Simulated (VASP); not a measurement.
# Si11GeN15 (a cell with a defect) in VASP: a series of runs, part 2 of 2

VASP 6.6.1. The steps go on from the part before.

**3. Single point, PBEsol**

File INCAR:

```
SYSTEM = Si11GeN15
PREC     = Accurate       ! precision mode
ENCUT    = 520            ! plane-wave cutoff, eV
EDIFF    = 1E-6           ! SCF threshold, eV
ISMEAR   = -1             ! smearing method
SIGMA    = 0.01           ! smearing width, eV
LREAL    = .False.        ! projectors in reciprocal space
LASPH    = .True.         ! aspherical terms in the spheres
NELM     = 120            ! most SCF steps
ALGO     = Normal         ! electronic algorithm
ISIF     = 2              ! what is computed and relaxed
LWAVE    = .False.        ! write WAVECAR
LCHARG   = .False.        ! write CHGCAR
GGA      = PS             ! functional
NBANDS   = 86             ! bands
NELECT   = 130.0        
GGA_COMPAT= .False.
```

File KPOINTS:

```
Automatic mesh
0
Gamma
  1 1 1
  0.25 0.25 0.25
```

File POSCAR:

```
Si11GeN15
1.0
    7.6633883300      0.0000000000      0.0000000000
   -3.8316941700      6.6366889800      0.0000000000
    0.0000000000      0.0000000000      5.8522780000
Si N Ge
11 15 1
Direct
    0.2401227300      0.8260001900      0.3668599100
    0.4073055900      0.2308905700      0.1276381400
    0.8220171000      0.5896393600      0.1275647000
    0.1690188200      0.4143213100      0.3664433600
    0.5874781000      0.7578285400      0.3673263200
    0.7661238400      0.1745331300      0.1267909800
    0.2393075900      0.8253474900      0.8839188200
    0.8782299800      0.6807084100      0.6263362900
    0.1698478000      0.4146557400      0.8833281800
    0.5873084900      0.7587510100      0.8816445600
    0.8040639600      0.1216523300      0.6251703200
    0.3338784000      0.6666781600      0.3720732600
    0.6642277700      0.3307509400      0.1344959500
    0.9754372100      0.6753013900      0.3715700600
    0.3088900200      0.9733216100      0.1253785100
    0.6651054200      0.6906352800      0.1242973100
    0.3205252600      0.3041690000      0.3609459800
    0.0230839400      0.3399573700      0.1243501500
    0.7026337700      0.0219236700      0.3712549800
    0.3338055000      0.6669241200      0.8712403800
    0.9735958900      0.6733626900      0.8818099300
    0.2965181100      0.9578699100      0.6259552400
    0.6719426300      0.7029240900      0.6251008800
    0.3247876300      0.3070574100      0.8923275500
    0.0325239700      0.3295536000      0.6252130000
    0.7010760500      0.0241844700      0.8792092700
    0.3256949000      0.2007008900      0.6267437800
```

Potentials or basis: VASP PAW PBE potentials, release 64 (Si, N, Ge_d).

Run with:

```
cat potpaw_PBE.64/Si/POTCAR potpaw_PBE.64/N/POTCAR potpaw_PBE.64/Ge_d/POTCAR > POTCAR
mpirun -np 1 vasp_std > vasp.out
```

OUTCAR:

```text
SYSTEM = Si11GeN15
   PREC = Accurate
   ENCUT = 520
   EDIFF = 1E-6
   ISMEAR = -1
   LREAL = .False.
   LASPH = .True.
   NELM = 120
   ISIF = 2
   GGA = PS
   NELECT = 130.0

 ion  position               nearest neighbor table
   1  0.240  0.826  0.367-  12 1.70  15 1.72  22 1.75  14 1.76   7 2.83   8 2.85   4 2.92   5 2.96
                            27 3.02   7 3.03   2 3.04   3 3.12
   2  0.407  0.231  0.128-  13 1.72  15 1.73  17 1.73  24 1.73  27 2.97  27 2.98   3 2.99   6 2.99
                             1 3.04   7 3.06   4 3.14   9 3.15
   3  0.822  0.590  0.128-  16 1.73  13 1.73  14 1.76  21 1.76   8 2.98   2 2.99   6 2.99   8 3.00
[... 745 lines left out ...]
  in kB     -118.0317229   -111.0878289   -151.6964103    -11.8651650     -0.5106418     -1.0422903
  external PRESSURE =    -126.9386540 kB  Pullay stress =       0.0000000 kB

 VOLUME and BASIS-vectors are now :
 -----------------------------------------------------------------------------
  energy-cutoff  :      520.00
  volume of cell :      297.64
      direct lattice vectors                 reciprocal lattice vectors
     7.663388330  0.000000000  0.000000000     0.130490582  0.075338772  0.000000000
    -3.831694170  6.636688980  0.000000000     0.000000000  0.150677545  0.000000000
     0.000000000  0.000000000  5.852278000     0.000000000  0.000000000  0.170873632

 POSITION                                       TOTAL-FORCE (eV/Angst)
 -----------------------------------------------------------------------------------
     -1.32483      5.48191      2.14697        -0.029976     -0.068517      0.043807
      2.23664      1.53235      0.74697        -0.076426      0.114605     -0.033884
      4.04012      3.91325      0.74654         0.022530     -0.080849     -0.040129
     -0.29230      2.74972      2.14453        -0.024002      0.032067      0.021945
      1.59831      5.02947      2.14970         0.005823     -0.107238      0.062099
      5.20235      1.15832      0.74202         0.056406      0.059115     -0.083035
[... 19 lines left out ...]
      5.27995      0.16050      5.14538        -0.000246     -0.063358      0.118926
      1.72690      1.33199      3.66788        -0.078521      0.024962      0.012154
 -----------------------------------------------------------------------------------
    total drift:                                0.000614     -0.000401     -0.001458

  FREE ENERGIE OF THE ION-ELECTRON SYSTEM (eV)
  ---------------------------------------------------
  free  energy   TOTEN  =      -246.1220355154 eV

  energy  without entropy=     -246.1220355154  energy(sigma->0) =     -246.12203552
```

OSZICAR:

```text
N       E                     dE             d eps       ncg     rms          rms(c)
DAV:   1     0.984840051640E+03    0.98484E+03   -0.59916E+04  1348   0.187E+03
DAV:   2    -0.852458450910E+02   -0.10701E+04   -0.98323E+03  1278   0.612E+02
DAV:   3    -0.263098857180E+03   -0.17785E+03   -0.17538E+03  1130   0.165E+02
DAV:   4    -0.275057449620E+03   -0.11959E+02   -0.11873E+02  1304   0.485E+01
DAV:   5    -0.275507367900E+03   -0.44992E+00   -0.44912E+00  1336   0.854E+00    0.396E+01
DAV:   6    -0.246851335475E+03    0.28656E+02   -0.10062E+02  1528   0.442E+01    0.179E+01
DAV:   7    -0.246395761147E+03    0.45557E+00   -0.72167E+00  1328   0.906E+00    0.858E+00
DAV:   8    -0.246158672993E+03    0.23709E+00   -0.69930E-01  1456   0.386E+00    0.299E+00
DAV:   9    -0.246118778591E+03    0.39894E-01   -0.11195E-01  1320   0.154E+00    0.497E-01
DAV:  10    -0.246120786019E+03   -0.20074E-02   -0.17260E-02  1240   0.534E-01    0.337E-01
DAV:  11    -0.246121628980E+03   -0.84296E-03   -0.19085E-03  1200   0.204E-01    0.168E-01
DAV:  12    -0.246121993458E+03   -0.36448E-03   -0.70324E-04  1200   0.960E-02    0.299E-02
DAV:  13    -0.246122020515E+03   -0.27057E-04   -0.65565E-05  1336   0.429E-02    0.152E-02
DAV:  14    -0.246122029991E+03   -0.94763E-05   -0.22825E-05  1176   0.184E-02    0.674E-03
DAV:  15    -0.246122034208E+03   -0.42162E-05   -0.39893E-06  1080   0.844E-03    0.319E-03
DAV:  16    -0.246122035346E+03   -0.11381E-05   -0.10459E-06   768   0.406E-03    0.134E-03
DAV:  17    -0.246122035515E+03   -0.16971E-06   -0.33773E-07   840   0.246E-03
   1 F= -.24612204E+03 E0= -.24612204E+03  d E =-.290112E-13
```

Wall time 8.5 min (1 thread of Intel Xeon 8259CL, shared host); peak memory 0.46 GiB.

What came out:

* Free energy: -246.1220 eV
* Largest force: 0.208 eV/Å

Forces on the atoms (eV/Å):
```
Si  -0.030 -0.069  0.044
Si  -0.076  0.115 -0.034
Si   0.023 -0.081 -0.040
Si  -0.024  0.032  0.022
Si   0.006 -0.107  0.062
Si   0.056  0.059 -0.083
Si  -0.060 -0.076  0.036
Si   0.105  0.012  0.025
Si   0.026  0.006 -0.021
Si   0.028 -0.049 -0.005
Si   0.078  0.076  0.029
N   -0.010  0.001  0.087
N    0.082  0.087 -0.139
N    0.026  0.037  0.013
N    0.038 -0.081 -0.026
N   -0.012 -0.008  0.029
N    0.099 -0.067  0.114
N   -0.136 -0.080  0.067
N   -0.037  0.098 -0.060
N   -0.016 -0.018  0.083
N    0.145  0.098 -0.086
N   -0.066  0.171 -0.040
N   -0.151  0.062 -0.018
N   -0.013 -0.093 -0.186
N    0.000 -0.088 -0.001
N    0.000 -0.063  0.119
Ge  -0.079  0.025  0.012
```

Levels at points of the mesh, in eV from the Fermi level:
```
           k point  band 61  band 62  band 63  band 64  band 65  band 66  band 67  band 68  band 69  band 70
(0.25, 0.25, 0.25)    -0.93    -0.91    -0.80    -0.57    -0.30     2.59     3.48     4.19     4.50     4.84
```

Caveat: the k points lie up to 1.07 Å⁻¹ apart; the cell carries a net charge on a neutralising background, which shifts energy and pressure; the cell is charged against a uniform background, so pressure and absolute levels hang on convention; the PAW data sets were made with another functional, which shifts forces and pressure a little.

**4. Single point, PBEsol**

File INCAR:

```
ALGO = Normal ; EDIFF = 1E-6
ENCUT = 520 ; GGA = PS
GGA_COMPAT = F ; ISIF = 2
ISMEAR = -1 ; LASPH = T
LCHARG = F ; LREAL = F
LWAVE = F ; NBANDS = 86
NELECT = 130.0 ; NELM = 120
PREC = Accurate ; SIGMA = 0.01
```

KPOINTS is that of step 3.

File POSCAR:

```
Si11GeN15
1.0
    7.6633883300      0.0000000000      0.0000000000
   -3.8316941700      6.6366889800      0.0000000000
    0.0000000000      0.0000000000      5.8522780000
Si N Ge
11 15 1
Direct
    0.2471092700      0.8282845700      0.3515010100
    0.4063681800      0.2462832800      0.1246713100
    0.8276968600      0.5896670900      0.1272214100
    0.1534454600      0.4076945200      0.3720531500
    0.5953018500      0.7583935000      0.3668204800
    0.7638183900      0.1638505300      0.1261841600
    0.2482242100      0.8304207200      0.8961499500
    0.8645118300      0.6372551700      0.6261584300
    0.1541970800      0.4081153700      0.8755637900
    0.5959910100      0.7586491000      0.8813371200
    0.7610081800      0.1469954500      0.6256949300
    0.3366147100      0.6703818000      0.3791449200
    0.6659308200      0.3319052700      0.1353194900
    0.9862241700      0.7002732000      0.3739517400
    0.3241295700      0.9868264100      0.1251331300
    0.6544303700      0.6721092800      0.1244525900
    0.3004547500      0.2951881200      0.3612469900
    0.0175814200      0.3565146800      0.1235540500
    0.7226652500      0.0153560500      0.3714121100
    0.3368008500      0.6713891000      0.8660028100
    0.9851614000      0.6954431000      0.8792504600
    0.5780993100      1.2087267500      0.6372370100
    0.6446075200      0.6514900700      0.6238356700
    0.3034895700      0.2983464400      0.8880803200
    0.0123709300      0.3466384900      0.6237517000
    0.7242018300      0.0152198900      0.8798379300
    0.4339229000      0.3246187100      0.6241917800
```

Potentials or basis: VASP PAW PBE potentials, release 64 (Si, N, Ge_d).

Run with:

```
cat potpaw_PBE.64/Si/POTCAR potpaw_PBE.64/N/POTCAR potpaw_PBE.64/Ge_d/POTCAR > POTCAR
mpirun -np 1 vasp_std > vasp.out
```

OUTCAR:

```text
EDIFF = 1E-6
   ENCUT = 520
   GGA = PS
   ISIF = 2
   ISMEAR = -1
   LASPH = T
   LREAL = F
   NELECT = 130.0
   NELM = 120
   PREC = Accurate

 ion  position               nearest neighbor table
   1  0.247  0.828  0.352-  12 1.67  15 1.69  14 1.74   7 2.66   4 2.93   5 2.97   8 3.01   3 3.09
                             2 3.10
   2  0.406  0.246  0.125-  24 1.74  17 1.74  13 1.76  15 1.76  27 2.97   3 2.98  27 2.98   7 3.09
                             1 3.10   6 3.10   4 3.13   9 3.13
   3  0.828  0.590  0.127-  13 1.73  16 1.73  21 1.80  14 1.80   8 2.94   8 2.95   2 2.98   5 3.02
                            10 3.03   6 3.05   1 3.09   7 3.11
   4  0.153  0.408  0.372-  18 1.72  17 1.73  25 1.75  12 1.79   9 2.91  27 2.93   1 2.93   9 2.95
                             6 2.98  11 3.04   5 3.10   2 3.13
   5  0.595  0.758  0.367-  19 1.71  16 1.72  12 1.75  23 1.84  10 2.84   1 2.97  11 3.00  10 3.01
                             3 3.02   6 3.05   8 3.06   4 3.10
   6  0.764  0.164  0.126-  18 1.76  19 1.76  26 1.77  13 1.79  11 2.93  11 2.93   4 2.98   9 3.00
                             3 3.05   5 3.05  10 3.06   2 3.10
   7  0.248  0.830  0.896-  20 1.67  15 1.70  21 1.75   1 2.66   9 2.95  10 2.98   8 3.00   2 3.09
                             3 3.11
   8  0.865  0.637  0.626-  14 1.68  21 1.68  23 1.74   3 2.94   3 2.95  27 2.95   7 3.00   1 3.01
                            10 3.04   5 3.06
   9  0.154  0.408  0.876-  18 1.72  24 1.73  25 1.75  20 1.79   4 2.91  27 2.92   7 2.95   4 2.95
                             6 3.00  11 3.03  10 3.10   2 3.13
  10  0.596  0.759  0.881-  26 1.70  16 1.72  20 1.75  23 1.84   5 2.84   7 2.98  11 2.99   5 3.01
                             3 3.03   8 3.04   6 3.06   9 3.10
  11  0.761  0.147  0.626-  22 1.69  19 1.74  26 1.74  25 1.76   6 2.93   6 2.93  10 2.99   5 3.00
                             9 3.03   4 3.04
  12  0.337  0.670  0.379-   1 1.67   5 1.75   4 1.79
  13  0.666  0.332  0.135-   3 1.73   2 1.76   6 1.79
  14  0.986  0.700  0.374-   8 1.68   1 1.74   3 1.80
  15  0.324  0.987  0.125-   1 1.69   7 1.70   2 1.76
  16  0.654  0.672  0.124-   5 1.72  10 1.72   3 1.73
  17  0.300  0.295  0.361-   4 1.73   2 1.74  27 1.80
  18  0.018  0.357  0.124-   4 1.72   9 1.72   6 1.76
  19  0.723  0.015  0.371-   5 1.71  11 1.74   6 1.76
  20  0.337  0.671  0.866-   7 1.67  10 1.75   9 1.79
  21  0.985  0.695  0.879-   8 1.68   7 1.75   3 1.80
  22  0.578  0.209  0.637-  11 1.69  27 1.73
  23  0.645  0.651  0.624-   8 1.74   5 1.84  10 1.84  27 2.20
[... 206 lines left out ...]
  volume of cell :      297.64
 maximum number of plane-waves:      8005
 NGX is ok and might be reduce to    60
   NGX = 29   NGY = 29   NGZ = 21

 number of electron     130.0000002 magnetization

 Free energy of the ion-electron system (eV)
  ---------------------------------------------------
  ext. energy  EPLUGINS =         0.00000000
  ---------------------------------------------------
  free energy    TOTEN  =      -241.67860623 eV

  energy without entropy =     -241.67860623  energy(sigma->0) =     -241.67860623

 E-fermi :   6.3447     XC(G=0): -10.7426

 val. band max:        6.1248275965   @ k =   0.2500   0.2500   0.2500
 cond. band min:       6.5722309435   @ k =  -0.2500  -0.2500   0.2500
 fundamental gap:      0.4474033470
 Fermi energy:         6.3446799187

 k-point     1 :       0.2500    0.2500    0.2500
  band No.  band energies     occupation
      1     -17.9845      2.00000
      2     -17.9352      2.00000
      3     -17.8970      2.00000
      4     -17.8111      2.00000
      5     -17.7818      2.00000
      6     -11.4999      2.00000
[... 469 lines left out ...]
     76      12.0237      0.00000
     77      12.1082      0.00000
 [bands above 77 left out]

------------------------ aborting loop because EDIFF is reached ----------------------------------------

  FORCE on cell =-STRESS in cart. coord.  units (eV):
  Direction    XX          YY          ZZ          XY          YZ          ZX
  --------------------------------------------------------------------------------------
  -------------------------------------------------------------------------------------
  Total      -29.8759340    -39.1729957    -28.3031753     -3.8327964     -0.1466291     -0.2077712
  in kB     -160.8180628   -210.8628735   -152.3521180    -20.6314183     -0.7892843     -1.1184040
  external PRESSURE =    -174.6776848 kB  Pullay stress =       0.0000000 kB

 VOLUME and BASIS-vectors are now :
 -----------------------------------------------------------------------------
  energy-cutoff  :      520.00
  volume of cell :      297.64
      direct lattice vectors                 reciprocal lattice vectors
     7.663388330  0.000000000  0.000000000     0.130490582  0.075338772  0.000000000
    -3.831694170  6.636688980  0.000000000     0.000000000  0.150677545  0.000000000
     0.000000000  0.000000000  5.852278000     0.000000000  0.000000000  0.170873632

 POSITION                                       TOTAL-FORCE (eV/Angst)
 -----------------------------------------------------------------------------------
     -1.28004      5.49707      2.05708        -0.147902     -0.002312      0.134274
      2.17047      1.63451      0.72961        -0.150324      0.031763      0.080637
      4.08354      3.91344      0.74454         0.118327      0.138975     -0.007399
     -0.38625      2.70574      2.17736        -0.030438      0.091386      0.062467
      1.65610      5.03322      2.14674        -0.017287     -0.144856      0.034334
      5.22561      1.08743      0.73846         0.177823      0.059571     -0.066082
[... 19 lines left out ...]
      5.49152      0.10101      5.14906        -0.055089      0.145339      0.069087
      2.08148      2.15439      3.65294        -0.019873     -0.069362     -0.096736
 -----------------------------------------------------------------------------------
    total drift:                               -0.000234     -0.000437      0.000924

  FREE ENERGIE OF THE ION-ELECTRON SYSTEM (eV)
  ---------------------------------------------------
  free  energy   TOTEN  =      -241.6786062316 eV

  energy  without entropy=     -241.6786062316  energy(sigma->0) =     -241.67860623
```

Wall time 7.3 min (1 thread of Intel Xeon 8259CL, shared host); peak memory 0.46 GiB.

What came out:

```
Free energy   : -241.6786 eV
Largest force : 0.327 eV/Å
```

Forces in eV/Å, atoms in the order of the input:
```
Si  -0.148 -0.002  0.134
Si  -0.150  0.032  0.081
Si   0.118  0.139 -0.007
Si  -0.030  0.091  0.062
Si  -0.017 -0.145  0.034
Si   0.178  0.060 -0.066
Si  -0.130 -0.111 -0.092
Si   0.108 -0.015  0.030
Si  -0.126  0.184 -0.073
Si  -0.118 -0.234  0.015
Si   0.101  0.197  0.002
N    0.087 -0.138  0.001
N    0.058 -0.010 -0.171
N    0.033 -0.147 -0.111
N    0.038 -0.012 -0.061
N   -0.011 -0.009 -0.009
N    0.276  0.036  0.171
N   -0.173 -0.109  0.054
N   -0.078  0.055 -0.025
N    0.140 -0.082  0.081
N    0.032  0.037  0.005
N   -0.134  0.125  0.002
N   -0.038  0.029  0.057
N    0.155 -0.011 -0.136
N   -0.095 -0.036  0.049
N   -0.055  0.145  0.069
Ge  -0.020 -0.069 -0.097
```

Levels at points of the mesh, in eV from the Fermi level:
| k point | band 62 | band 63 | band 64 | band 65 | band 66 | band 67 | band 68 | band 69 |
| --- | --- | --- | --- | --- | --- | --- | --- | --- |
| (0.25, 0.25, 0.25) | -1.24 | -1.04 | -0.93 | -0.22 | 0.24 | 2.40 | 2.66 | 3.97 |

Caveat: the k points lie up to 1.07 Å⁻¹ apart; the cell carries a net charge on a neutralising background, which shifts energy and pressure; the cell is charged against a uniform background, so pressure and absolute levels hang on convention; the PAW data sets were made with another functional, which shifts forces and pressure a little.
